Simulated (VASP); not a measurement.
# PbAu2 with PBEsol: from relaxation to properties, part 2 of 2

How well does PBEsol reproduce what experiment finds for PbAu2? The cell is relaxed first, and properties follow on it. Left out of this account: 1 further run (relaxation: a spoilt try). The start is a cell from a database of measured crystal structures.

VASP 6.6.1; PBEsol; plane waves and PAW (Pb_d, Au).

So far, gap on the k-mesh (eV): step 6 (volume scan with PBEsol, volume scale 0.94) 0.295; step 7 (volume scale 0.96) 0.289.

The database entry behind the starting cell is an old determination (1934), so it need not match the best structure at ambient conditions.

## (8) Volume scan with PBEsol, volume scale 0.98

Contents of INCAR:

```
SYSTEM = PbAu2
PREC = Accurate
ENCUT = 400
EDIFF = 1E-06
NELM = 100
ISMEAR = 1
SIGMA = 0.2
LREAL = .FALSE.
ALGO = Normal
GGA = PS
NBANDS = 44
LASPH = .TRUE.
LORBIT = 11
LWAVE = .FALSE.
LCHARG = .FALSE.
KPAR = 4
ISIF = 2
```

Contents of POSCAR:

```
PbAu2
1.0
    0.0000000000      3.9478373046      3.9478373046
    3.9478373046      0.0000000000      3.9478373046
    3.9478373046      3.9478373046      0.0000000000
Pb Au
2 4
Direct
    0.0000000000      0.0000000000      0.0000000000
    0.2500000000      0.2500000000      0.2500000000
    0.6250000000      0.6250000000      0.6250000000
    0.1250000000      0.6250000000      0.6250000000
    0.6250000000      0.6250000000      0.1250000000
    0.6250000000      0.1250000000      0.6250000000
```

Contents of KPOINTS:

```
Automatic mesh
0
Gamma
4 4 4
0 0 0
```

The projector-augmented-wave data sets are Pb_d and Au (PBE family, release 64).

Run with:

```console
$ mpirun -np 4 vasp_std
```

It took 11 s on 4 MPI ranks of Intel Xeon Platinum 8259CL at 2.50GHz (Skylake/Cascade Lake), shared host; peak memory 0.82 GiB.

The pressure falls from 4.97 to 2.31 GPa.

The run ends at a pressure of 2.31 GPa.

## (9) Volume scan with PBEsol, volume scale 1

INCAR is that of step 8.

Edit POSCAR of step 8 so:

```diff
@@ -2,5 +2,5 @@
 1.0
-    0.0000000000      3.9478373046      3.9478373046
-    3.9478373046      0.0000000000      3.9478373046
-    3.9478373046      3.9478373046      0.0000000000
+    0.0000000000      3.9745126902      3.9745126902
+    3.9745126902      0.0000000000      3.9745126902
+    3.9745126902      3.9745126902      0.0000000000
 Pb Au
```

KPOINTS is that of step 8.

Run with:

```console
$ mpirun -np 4 vasp_std
```

Run time: 14 s. Hardware: 4 MPI ranks; peak memory 0.94 GiB; 52 s of CPU time.

The pressure falls from 2.31 to 0.01 GPa.

The run ends at a pressure of 0.01 GPa.

## (10) Volume scan with PBEsol, volume scale 1.02

INCAR is that of step 9.

Edit POSCAR of step 9 so:

```diff
@@ -2,5 +2,5 @@
 1.0
-    0.0000000000      3.9745126902      3.9745126902
-    3.9745126902      0.0000000000      3.9745126902
-    3.9745126902      3.9745126902      0.0000000000
+    0.0000000000      4.0008347334      4.0008347334
+    4.0008347334      0.0000000000      4.0008347334
+    4.0008347334      4.0008347334      0.0000000000
 Pb Au
```

KPOINTS is that of step 9.

Run with:

```console
$ mpirun -np 4 vasp_std
```

The job ended after 15 s (4 MPI ranks; peak memory 0.93 GiB; 53 s of CPU time).

The pressure falls from 0.01 to -1.98 GPa.

The run ends at a pressure of -1.98 GPa.

## (11) Volume scan with PBEsol, volume scale 1.04

INCAR is that of step 10.

Edit POSCAR of step 10 so:

```diff
@@ -2,5 +2,5 @@
 1.0
-    0.0000000000      4.0008347334      4.0008347334
-    4.0008347334      0.0000000000      4.0008347334
-    4.0008347334      4.0008347334      0.0000000000
+    0.0000000000      4.0268149077      4.0268149077
+    4.0268149077      0.0000000000      4.0268149077
+    4.0268149077      4.0268149077      0.0000000000
 Pb Au
```

KPOINTS is that of step 10.

Run with:

```console
$ mpirun -np 4 vasp_std
```

The job ended after 14 s (4 MPI ranks; peak memory 0.96 GiB; 53 s of CPU time).

The pressure falls from -1.98 to -3.71 GPa.

The run ends at a pressure of -3.71 GPa.

## (12) Volume scan with PBEsol, volume scale 1.06

A prediction first. A parabola through the 6 pressures of evenly scaled cells so far, P = 0.00 -107.9 t +351 t² GPa with t = ln(V/V₁) and V₁ the volume at scale 1, gives -5.10 GPa at t = +0.0583.

INCAR is that of step 11.

Edit POSCAR of step 11 so:

```diff
@@ -2,5 +2,5 @@
 1.0
-    0.0000000000      4.0268149077      4.0268149077
-    4.0268149077      0.0000000000      4.0268149077
-    4.0268149077      4.0268149077      0.0000000000
+    0.0000000000      4.0524641018      4.0524641018
+    4.0524641018      0.0000000000      4.0524641018
+    4.0524641018      4.0524641018      0.0000000000
 Pb Au
```

KPOINTS is that of step 11.

Run with:

```console
$ mpirun -np 4 vasp_std
```

Wall time 15 s (4 MPI ranks); peak memory 0.96 GiB.

The pressure falls from -3.71 to -5.21 GPa. The parabola predicted -5.10 GPa, +0.11 GPa off.

## (13) Side by side

Times are for 4 MPI ranks of Intel Xeon Platinum 8259CL at 2.50GHz (Skylake/Cascade Lake), shared host. The series side by side:

```
no.  volume scale  energy above the lowest point (meV/atom)  pressure (GPa)  time  memory (GiB)
  1          0.94                                     30.04           8.029  12 s          0.82
  2          0.96                                     12.77           4.968  11 s          0.82
  3          0.98                                      3.06           2.306  11 s          0.82
  4             1                                         0        0.005709  14 s          0.94
  5          1.02                                      2.53          -1.978  15 s          0.93
  6          1.04                                      9.99          -3.711  14 s          0.96
  7          1.06                                      21.6          -5.208  15 s          0.96
```

## (14) Fit for PBEsol

This step: Birch-Murnaghan fit, PBEsol; plane waves and PAW (VASP 6.6.1).

Derived from the runs above.

This step gave:

| Quantity | Value |
| --- | --- |
| pressure derivative of the bulk modulus | 6.494 |
| r.m.s. error of the fit | 1.30e-5 eV/atom |
| minimum inside the sampled range | yes |
| bulk modulus | 107.9 GPa |
| equilibrium volume of the fit | 20.94 Å³/atom |

Table of energy above the fitted minimum by volume:

```
volume (Å³/atom)  energy above the fitted minimum (eV/atom)
           19.67                                     0.0301
           20.09                                     0.0128
           20.51                                    0.00308
           20.93                                     2.0e-5
           21.35                                    0.00255
           21.77                                     0.0100
           22.18                                     0.0216
```

The fitted volume lies +0.04 % from the relaxed one.

## (15) Zone-centre phonons (PBEsol)

This step: PBEsol; plane waves and PAW (Pb_d, Au) (VASP 6.6.1).

Zone-centre modes test whether the atoms sit at a minimum within this cell. IBRION = 8 takes the force constants from linear response, which needs tightly converged orbitals.

Edit INCAR of step 12 so:

```diff
@@ -3,3 +3,3 @@
 ENCUT = 400
-EDIFF = 1E-06
+EDIFF = 1E-08
 NELM = 100
@@ -16,2 +16,3 @@
 KPAR = 4
+IBRION = 8
 ISIF = 2
```

Edit POSCAR of step 12 so:

```diff
@@ -2,5 +2,5 @@
 1.0
-    0.0000000000      4.0524641018      4.0524641018
-    4.0524641018      0.0000000000      4.0524641018
-    4.0524641018      4.0524641018      0.0000000000
+    0.0000000000      3.9745126902      3.9745126902
+    3.9745126902      0.0000000000      3.9745126902
+    3.9745126902      3.9745126902      0.0000000000
 Pb Au
```

Contents of KPOINTS:

```
Automatic mesh
0
Gamma
7 7 7
0 0 0
```

Run with:

```console
$ mpirun -np 4 vasp_std
```

Elapsed: 7.3 min, on 4 MPI ranks; peak memory 3.3 GiB.

Energies printed during the response cycles are not total energies of the cell.

This step gave:

| Property | Result |
| --- | --- |
| irreducible k-points | 20 |
| pressure of the cell | 0.1081 GPa |
| largest force of the cell | 0 eV/Å |
| Fermi energy | 8.393 eV |
| metallic | yes |

Modes at Γ, with each element's share of the kinetic energy (negative means imaginary):

```
mode  frequency (cm⁻¹)  symmetry  Pb %  Au %
   1             -22.7       T2u     0   100
   2             -22.7       T2u     0   100
   3             -22.7       T2u     0   100
   4               0.0  acoustic    34    66
   5               0.0  acoustic    34    66
   6               0.0  acoustic    34    66
   7              51.8       T1u    63    37
   8              51.8       T1u    63    37
   9              51.8       T1u    63    37
  10              69.1       T2g   100     0
  11              69.1       T2g   100     0
  12              69.1       T2g   100     0
  13              90.2        Eu     0   100
  14              90.2        Eu     0   100
  15             121.0       T1u     3    97
  16             121.0       T1u     3    97
  17             121.0       T1u     3    97
  18             185.6       A2u     0   100
```

Displacements in mode 3 (-22.7 cm⁻¹), the largest set to 1:
```
Pb1  0.00  0.00  0.00
Pb2  0.00  0.00  0.00
Au3 -0.55  0.80 -0.25
Au4  0.55 -0.45  1.00
Au5 -0.20  0.45  0.25
Au6  0.20 -0.80 -1.00
```

Displacements in mode 17 (121.0 cm⁻¹), the largest set to 1:
```
Pb1 -0.21  0.11  0.04
Pb2 -0.21  0.11  0.04
Au3  0.59 -0.56 -0.31
Au4 -0.37  0.70  0.95
Au5  0.32 -0.82  0.26
Au6 -0.10  0.44 -1.00
```

The three acoustic modes come out at zero, but 3 optical modes are imaginary, so the cell is a saddle point and not a minimum. By the characters of their eigenvectors the optical modes sort into (cm⁻¹) Raman active: T2g 69; infrared active: T1u 52, T1u 121; silent: T2u 23i, Eu 90, A2u 186. With a centre of inversion no mode is active in both.

## (16) What came out

| Item | Value |
| --- | --- |
| relaxed volume | 20.93 Å³/atom |
| relaxed conventional cell a, b, c | 7.949, 7.949, 7.949 Å |
| space group after relaxing, within 0.02 Å | Fd-3m (No. 227) |
| band gap | none, a metal |
| DOS at the Fermi level | 0.216 states/eV/cell |
| bulk modulus from the fit | 108 GPa |
| volume from the fit | 20.9 Å³/atom |
| highest zone-centre mode | 186 cm⁻¹ |
| imaginary zone-centre modes | 3, down to 23i cm⁻¹ |

**Reading.** With PBEsol, PbAu2 relaxes to 20.93 Å³/atom in space group Fd-3m (held by the symmetry of the run), comes out as a metal and has a bulk modulus of 108 GPa. Against the listed cell the volume lies +0.8 %. Band structure (PBEsol): Of the bands kept, 2 cross the Fermi level on this path. Zone-centre phonons (PBEsol): The highest mode in this list at Γ, 185.6 cm⁻¹, is mostly motion of Au (100 % of the kinetic energy). 3 modes are imaginary, down to 22.7i cm⁻¹: the energy falls along them. Spin-orbit coupling is left out, and with elements this heavy it would split and shift bands near the edges, and it can change the kind of a small gap. The k-sampling is coarse for a metal, so the Fermi level, pressures and the shape of the cell carry errors. Imaginary modes at Γ mean that the cell would distort to a lower symmetry. No search among competing phases was made, and a listed structure need not be the one stable at ambient conditions. All values are for a static lattice at zero temperature.

Comparison with the measured values:

```
              quantity  measured          PBEsol
lattice constant a (Å)    7.9141  7.949 (+0.4 %)
```

Measured values from arxiv:2205.07094 (2022).

How well it matches: The lattice constant a is off by +0.4 %: good agreement. The grades are ours: good and fair within 0.7 and 1.5 % for the lattice constant a. Zero-point motion and thermal expansion (measured at up to 300 K) are not in the computed lattice constants. As a rule both would widen the computed cell, so the excess over experiment is if anything larger than shown.

[Lines on the potential files, build, host, timing and source positions are cut from VASP's logs without a mark.]

[Logs are printed without paths, hosts, clocks, repeated set-up lines and the standing remarks that a program may print on its own settings, such as how far it seeks lower states.]

[Hosts, paths, dates, database ids (printed as entryN), source tags and the programs' standing remarks are cut or masked in the printed files.]

[A measured line is paired with the nearest computed mode of its activity, which favours agreement.]

[In band tables of VASP the shares of atoms and orbitals are scaled to a sum of 1 inside the atoms' spheres.]
